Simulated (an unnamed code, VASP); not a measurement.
**Cross-check of C (amorphous carbon) between VASP and the unnamed code**

One calculation is typed for both programs; each brings its own data sets. How far apart do they land? The cell is taken from a series of runs on this material, whose earlier steps may have relaxed, scaled, displaced or heated it; both programs get it as it stands.

Main program and level: unnamed code; plane waves, with VASP 6.6.1 beside it; PBE.

**1. Set-up**

The cell holds 141 atoms: 141 C. Cell: a = 9.729 Å, b = 9.729 Å, c = 9.729 Å, α = 90.0°, β = 90.0°, γ = 90.0°. As first built, before any earlier steps moved the atoms or strained the cell (in the runner's words): 141 atoms (141 C) placed at random at 3.05 g/cm^3, melted at 5500 K for 10 ps at fixed volume with the Tersoff potential (Tersoff, Phys. Rev. B 39, 5566 (1989)). Quenched from 5500 K to 100 K at 100 K/ps and fixed volume, held 5 ps, then minimised at fixed cell.

**2. The unnamed code: single point, PBE**

The unnamed code runs on its default PAW (the set named soft_2) files.

With cell and atoms fixed, the geometry can't cause a difference; cores, projectors, grids and the points listed under the comparison can.

input.yaml

```yaml
crystal:
  lattice:
    - [9.7288, 0.0, 0.0]
    - [0.0, 9.7288, 0.0]
    - [0.0, 0.0, 9.7288]
  atoms:
    - { symbol: C, position: [0.53614, 0.20289, 0.16149] }
    - { symbol: C, position: [0.28233, 0.10593, 0.17046] }
    - { symbol: C, position: [0.17612, 0.40654, 0.73246] }
    - { symbol: C, position: [0.40958, 0.87067, 0.03555] }
    - { symbol: C, position: [0.03282, 0.27654, 0.15994] }
    - { symbol: C, position: [0.27354, 0.93554, 0.70898] }
    - { symbol: C, position: [0.93493, 0.32557, 0.80821] }
    - { symbol: C, position: [0.82541, 0.79099, 0.46629] }
    - { symbol: C, position: [0.51448, 0.46537, 0.37357] }
    - { symbol: C, position: [0.95426, 0.97893, 0.99888] }
    - { symbol: C, position: [0.01493, 0.63123, 0.8571] }
    - { symbol: C, position: [0.25517, 0.37581, 0.07983] }
    - { symbol: C, position: [0.19048, 0.98146, 0.13665] }
    - { symbol: C, position: [0.99471, 0.17459, 0.40363] }
    - { symbol: C, position: [0.16917, 0.43991, 0.57102] }
    - { symbol: C, position: [0.75216, 0.92499, 0.84383] }
    - { symbol: C, position: [0.80094, 0.52995, 0.97538] }
    - { symbol: C, position: [0.4988, 0.32117, 0.65161] }
    - { symbol: C, position: [0.15129, 0.64495, 0.29746] }
    - { symbol: C, position: [0.96835, 0.22243, 0.53618] }
    - { symbol: C, position: [0.04397, 0.16007, 0.64657] }
    - { symbol: C, position: [0.7285, 0.21968, 0.5578] }
    - { symbol: C, position: [0.21397, 0.89909, 0.26844] }
    - { symbol: C, position: [0.42226, 0.19442, 0.59494] }
    - { symbol: C, position: [0.78328, 0.67621, 0.9466] }
    - { symbol: C, position: [0.8841, 0.66662, 0.22939] }
    - { symbol: C, position: [0.14342, 0.16641, 0.94213] }
    - { symbol: C, position: [0.62107, 0.93513, 0.19389] }
    - { symbol: C, position: [0.93041, 0.33105, 0.06247] }
    - { symbol: C, position: [0.7912, 0.97965, 0.98988] }
[... 105 atom lines left out ...]
    - { symbol: C, position: [0.63285, 0.70625, 0.31961] }
    - { symbol: C, position: [0.50477, 0.3335, 0.10304] }
    - { symbol: C, position: [0.84857, 0.30576, 0.55689] }
    - { symbol: C, position: [0.59067, 0.93513, 0.78361] }
    - { symbol: C, position: [0.40418, 0.36586, 0.87457] }
    - { symbol: C, position: [0.92511, 0.48058, 0.03967] }
kpoints:
  mp_grid: { grid: [2, 2, 2] }
hamiltonian:
  xc: pbe
scf:
  occupations: { method: fermi_dirac, width: 0.05 }
output:
  forces: true
  stress: true
  populations: true
  dos:
    method: { smearing: { sigma: 0.08 } }
    de: 0.1
    projected: { site_lists: { C: [C] } }
  eigenvalues: true
  write_density: true
  write_potential: true
  volumetric_format: npy
```

Command:

```bash
$ dft run input.yaml --threads 4 --pin off --max-ram 8192MiB --backend cpu --events-out ev --progress --plain --runs-dir out
```

Numbers of over 12 decimals in the logs are rounded to 6 here.

Log:

```text
Engine: dft, aarch64-unknown-linux-gnu
Pseudopotentials: kind: paw
Pseudopotential: C, paw, valence charge 4, recommended cutoff 420 eV (normal), C.paw
Functional definition: PBE
  parameter kappa = 0.804
  parameter beta = 0.066725
  exchange = pbe_x(kappa = kappa, mu = beta*pi^2/3)
  correlation = pbe_c(beta = beta)
Crystal: 141 atoms, lattice volume = 920.827 Å³
Basis set: ecut = 420 eV, 17941 PW (Γ), exchange–correlation on 144×144×144 points (8 copies of the dense FFT grid, shifted against one another)
Bands: 423, of which v1, the nominal top of the filled ones, is band 282 counted from 1 (281 counted from 0)
Symmetry: 1 space group operations
Space group: P1 (ITA 1), of the structure as read, at distance tolerance 9.7e-5 Å
k-points: 8
Non-local potential: C, projectors of the file, l = 0: 2, l = 1: 2, l = 2: 1
PAW form: soft (Blöchl's): semilocal exchange-correlation on the pseudo side does not see the compensation charge
PAW one-centre angular grid: C, 110 points (default); XC on 64 Gauss nodes
Initial density: superposition of atomic densities (neutral atoms: chi_scale 0, normalization atom), corrected by the library's trained network
Initial wavefunctions: pseudopotential atomic-orbital guess
Functional: x = pbe(κ = 0.804, μ = 0.219515), c = pbe(β = 0.066725)
SCF iter   1: F=—  HF=-35234.431287 eV  |F-HF|=—  |Δ(HF+E_count)|=         —  Δρ=1.80e-2  dr2=5.12e0  ethr=1.77e-3  ⟨swp⟩=6.0  Hψ=13813  notcnv=0  defer=778
preconditioner: auto → Kerker (q_TF=auto, 2.514 Å⁻¹)  [metal: Δε(μ)=0.004 eV  Ē_g=14.933 eV  σ=0.050 eV  W_gap=0.02  n_scr=250 (ndim 8)  ℏωp=29.1 eV  f_vac=0.000  D(μ)=30.03/eV (n_scr^D=250)]
SCF iter   2: F=—  HF=-35234.001875 eV  |F-HF|=—  |Δ(HF+E_count)|=   4.29e-1  Δρ=9.08e-3  dr2=1.74e0  ethr=9.07e-4  ⟨swp⟩=1.0  Hψ=3896  notcnv=0  defer=861
SCF iter   3: F=—  HF=-35233.790740 eV  |F-HF|=—  |Δ(HF+E_count)|=   2.11e-1  Δρ=2.28e-3  dr2=1.09e-1  ethr=3.08e-4  ⟨swp⟩=3.0  Hψ=4156  notcnv=0  defer=880
SCF iter   4: F=—  HF=-35233.777961 eV  |F-HF|=—  |Δ(HF+E_count)|=   1.28e-2  Δρ=1.10e-3  dr2=2.51e-2  ethr=1.93e-5  ⟨swp⟩=3.0  Hψ=4546  notcnv=0  defer=891
SCF iter   5: F=—  HF=-35233.776282 eV  |F-HF|=—  |Δ(HF+E_count)|=   1.68e-3  Δρ=2.53e-4  dr2=2.90e-3  ethr=4.44e-6  ⟨swp⟩=1.9  Hψ=2483  notcnv=0  defer=891
SCF iter   6: F=—  HF=-35233.776042 eV  |F-HF|=—  |Δ(HF+E_count)|=   2.41e-4  Δρ=8.84e-5  dr2=2.57e-4  ethr=5.14e-7  ⟨swp⟩=2.8  Hψ=4006  notcnv=0  defer=891
SCF iter   7: F=—  HF=-35233.776053 eV  |F-HF|=—  |Δ(HF+E_count)|=   1.16e-5  Δρ=2.64e-5  dr2=2.44e-5  ethr=4.57e-8  ⟨swp⟩=2.8  Hψ=4291  notcnv=0  defer=891
SCF iter   8: F=—  HF=-35233.777397 eV  |F-HF|=—  |Δ(HF+E_count)|=   1.34e-3  Δρ=7.90e-6  dr2=1.90e-6  ethr=4.33e-9  ⟨swp⟩=1.5  Hψ=4189  notcnv=0  defer=910
SCF iter   9: F=—  HF=-35233.777397 eV  |F-HF|=—  |Δ(HF+E_count)|=   9.58e-9  Δρ=2.47e-6  dr2=1.73e-7  ethr=3.37e-10  ⟨swp⟩=2.4  Hψ=4126  notcnv=0  defer=910
SCF iter  10: F=-35233.777397 eV  HF=-35233.777397 eV  |F-HF|=6.53e-9  |Δ(HF+E_count)|=   1.08e-9  Δρ=6.96e-7  dr2=1.27e-8  ethr=1.77e-11  ⟨swp⟩=19.0  Hψ=25452  notcnv=0
SCF 1 converged in 10 iterations: F = -35233.777397 eV  dr2 = 1.27e-8
  greatest PAW one-centre occupation: 0.694 electrons in one spin orbital (limit 2), on the C atom at site 105 (counted from 0), in its partial waves of l = 0
SCF converged after 10 iterations
Free energy (F): -35233.777397 eV
Harris-Foulkes:  -35233.777397 eV  (|F-HF|=6.53e-9)
Internal energy: -35233.512597 eV  (E = F + TS)
E sigma→0 (E₀):  -35233.644997 eV
Entropy (-TS):   -0.264800 eV (-1.878 meV/atom)
Fermi energy:    11.653690 eV
--- Per-component energies (eV) ---
  E_band       = 1278.916245
  E_kinetic    = 12775.151682
  E_local      = -12150.518730  (includes V_loc(G=0)·N_el)
  E_nonlocal   = 3805.787505
  E_hartree    = 3084.491144
  E_xc         = -6779.533949
  E_vxc        = -8406.410435  (∫ρ·V_xc dr)
  E_paw        = -13971.097418  (= ΣΔE_a)
  E_vpaw       = -914.077933  (= ΣTr[D̂ρ^β])
  E_aug_tail   = 0.001036  (compensation charges beyond the density's cutoff)
  E_ewald      = -21997.793866
  E_smearing   = -0.264800  (= −TS)
  E_closure    = 0.000000  (closes the sum)
  Σ components = -35233.777397   (vs F -35233.777397, Δ=0.00e0)
--- Forces (eV/Å), atoms counted from 1 ---
  atom   1  C      0.73170987    -0.14704942     1.50607884
  atom   2  C      1.61226073     0.83327944     1.40899669
  atom   3  C     -0.50345059     0.11725626    -2.14651925
  atom   4  C     -1.16832212     0.30571788     1.46916221
  atom   5  C      0.78409837     1.12713967     0.28232688
  atom   6  C      0.26715589    -1.20936863     2.27890749
  atom   7  C     -1.21482172     0.97547518     0.70527006
  atom   8  C      0.28978112     0.44023101     0.72192469
  atom   9  C     -1.55701197     1.51293187     1.07401560
  atom  10  C      0.52626349    -0.47393385     0.57802061
[...]
k-point 7: bands = [... 278 lower, 11.4503, 11.5328, 11.5667, 11.6373, 11.6469, 11.7228, 11.7768, 11.8575, ... 137 higher]
--- Löwdin populations: 141 sites ---
  site symbol       q [e]
     0      C      3.9610
     1      C      3.9706
     2      C      4.0521
     3      C      3.9696
     4      C      3.9829
     5      C      3.9582
     6      C      4.0497
     7      C      3.9274
     8      C      3.9621
     9      C      3.9828
    10      C      3.9772
    11      C      3.9790
    12      C      3.9694
    13      C      3.9370
    14      C      3.9813
    15      C      3.9675
    16      C      3.9929
    17      C      3.9481
    18      C      4.0169
    19      C      3.9866
    20      C      3.9927
    21      C      3.9840
    22      C      3.9496
    23      C      3.9811
[...]
133      C      3.9906
   134      C      3.8613
   135      C      3.9759
   136      C      3.9242
   137      C      3.9564
   138      C      3.9631
   139      C      3.9513
   140      C      3.9724
  spilling = 0.006063 (of n_electrons = 564.000000)
```

It took 3.1 min on 4 threads of Arm Neoverse V2, shared host.

**3. VASP: single point, PBE**

The same cell, functional, mesh and smearing now go to VASP, with its own data sets.

Lines of VASP's logs that name or quote its potential files are left out.

INCAR

```
SYSTEM = C
PREC = Accurate
ENCUT = 600
EDIFF = 1E-06
NELM = 120
ISMEAR = -1
SIGMA = 0.05
LREAL = Auto
ALGO = Normal
GGA = PE
NBANDS = 380
LORBIT = 11
LWAVE = .FALSE.
LCHARG = .FALSE.
ISIF = 2
LASPH = .TRUE.
GGA_COMPAT = .FALSE.
```

POSCAR

```
C
1.0
    9.7288000000      0.0000000000      0.0000000000
    0.0000000000      9.7288000000      0.0000000000
    0.0000000000      0.0000000000      9.7288000000
C
141
Direct
    0.5361400000      0.2028900000      0.1614900000
    0.2823300000      0.1059300000      0.1704600000
    0.1761200000      0.4065400000      0.7324600000
    0.4095800000      0.8706700000      0.0355500000
    0.0328200000      0.2765400000      0.1599400000
    0.2735400000      0.9355400000      0.7089800000
    0.9349300000      0.3255700000      0.8082100000
    0.8254100000      0.7909900000      0.4662900000
    0.5144800000      0.4653700000      0.3735700000
    0.9542600000      0.9789300000      0.9988800000
    0.0149300000      0.6312300000      0.8571000000
    0.2551700000      0.3758100000      0.0798300000
    0.1904800000      0.9814600000      0.1366500000
    0.9947100000      0.1745900000      0.4036300000
    0.1691700000      0.4399100000      0.5710200000
    0.7521600000      0.9249900000      0.8438300000
    0.8009400000      0.5299500000      0.9753800000
    0.4988000000      0.3211700000      0.6516100000
    0.1512900000      0.6449500000      0.2974600000
    0.9683500000      0.2224300000      0.5361800000
    0.0439700000      0.1600700000      0.6465700000
    0.7285000000      0.2196800000      0.5578000000
    0.2139700000      0.8990900000      0.2684400000
    0.4222600000      0.1944200000      0.5949400000
    0.7832800000      0.6762100000      0.9466000000
    0.8841000000      0.6666200000      0.2293900000
    0.1434200000      0.1664100000      0.9421300000
    0.6210700000      0.9351300000      0.1938900000
    0.9304100000      0.3310500000      0.0624700000
    0.7912000000      0.9796500000      0.9898800000
[... 105 atom lines left out ...]
    0.6328500000      0.7062500000      0.3196100000
    0.5047700000      0.3335000000      0.1030400000
    0.8485700000      0.3057600000      0.5568900000
    0.5906700000      0.9351300000      0.7836100000
    0.4041800000      0.3658600000      0.8745700000
    0.9251100000      0.4805800000      0.0396700000
```

KPOINTS

```
Automatic mesh
0
Gamma
2 2 2
0 0 0
```

The projector-augmented-wave data sets are C (PBE family, release 64).

Command:

```bash
$ export OMP_NUM_THREADS=3
$ mpirun -np 1 vasp_std
```

Log:

```text
[banner, memory and clock lines left out]
running    1 mpi-ranks, on    1 nodes
[...]
Offloading initialized ...    1 GPUs detected
[...]
LDA part: xc-table for (Slater+PW92), standard interpolation
 POSCAR, INCAR and KPOINTS ok, starting setup
[...]
entering main loop
       N       E                     dE             d eps       ncg     rms          rms(c)
DAV:   1     0.214361114933E+04    0.21436E+04   -0.32322E+05  6080   0.161E+03
DAV:   2    -0.991383308815E+03   -0.31350E+04   -0.29604E+04  7272   0.304E+02
DAV:   3    -0.119731013502E+04   -0.20593E+03   -0.19829E+03  7304   0.707E+01
DAV:   4    -0.120292779538E+04   -0.56177E+01   -0.55675E+01  7416   0.114E+01
[...]
DAV:  18    -0.115227415841E+04   -0.11589E-04   -0.44671E-05  6832   0.128E-02    0.965E-03
DAV:  19    -0.115227415969E+04   -0.12788E-05   -0.95300E-06  6944   0.588E-03    0.599E-03
DAV:  20    -0.115227415963E+04    0.60990E-07   -0.27981E-06  4288   0.314E-03
   1 F= -.11522742E+04 E0= -.11521418E+04  d E =-.264752E+00
```

Parts of OUTCAR (step 3):

```text
  FREE ENERGIE OF THE ION-ELECTRON SYSTEM (eV)
  ---------------------------------------------------
  free  energy   TOTEN  =     -1152.2741596307 eV

  energy  without entropy=    -1152.0094076884  energy(sigma->0) =    -1152.14178366
```

The run ends at a pressure of 4.56 GPa, with forces up to 4.4 eV/Å.

**4. Comparison**

Known differences besides the potentials themselves: the cutoff is 420 eV in the unnamed code and 600 eV in VASP (PREC = Accurate, projectors in real space). Total energies have different zeros and are not compared.

Both answers:

```
      quantity  unnamed  VASP  difference
pressure (GPa)    4.55  4.56       -0.01
```

Forces on 10 of the 141 atoms, those with the largest forces and the largest differences (eV/Å; atoms numbered as in POSCAR):

```
atom         unnamed x, y, z            VASP x, y, z
 C39    -0.756, 1.670, 0.180    -0.736, 1.687, 0.213
 C49    -2.585, 2.965, 1.615    -2.573, 2.970, 1.593
 C66  -0.102, -0.166, -0.612  -0.096, -0.138, -0.581
 C73     3.504, 0.048, 1.189     3.512, 0.066, 1.205
 C91    -2.812, 0.742, 2.526    -2.823, 0.747, 2.519
C106     0.168, 0.479, 4.354     0.159, 0.472, 4.367
C110  -3.243, -0.802, -1.891  -3.242, -0.806, -1.894
C120   0.310, -1.200, -3.593   0.304, -1.202, -3.588
C127   -3.090, 0.314, -1.997   -3.097, 0.310, -2.007
C138  -0.087, -0.391, -1.117  -0.077, -0.354, -1.129
```

The forces differ by 12 meV/Å r.m.s., which is 0.9 % of the r.m.s. force of 1.292 eV/Å (both taken over all components).

**5. Outcome**

```yaml
r_m_s_force_difference_single_point_pbe: 0.93 % of the r.m.s. force
```

In words: The r.m.s. force difference is 0.93 % of the r.m.s. force (single point, PBE), within the 3 % picked in this series as the mark of a large difference. Such differences can come from data sets, numerical settings and the points named under the comparisons, not from the functional's error against experiment.

[Lines on the potential files, build, host, timing and source positions are cut from VASP's logs without a mark.]

[Logs are printed without paths, hosts, clocks, repeated set-up lines and the standing remarks that a program may print on its own settings, such as how far it seeks lower states.]

[Hosts, paths, dates, database ids (printed as entryN), source tags and the programs' standing remarks are cut or masked in the printed files.]

[VASP runs that did not converge can be left out without a line of their own.]
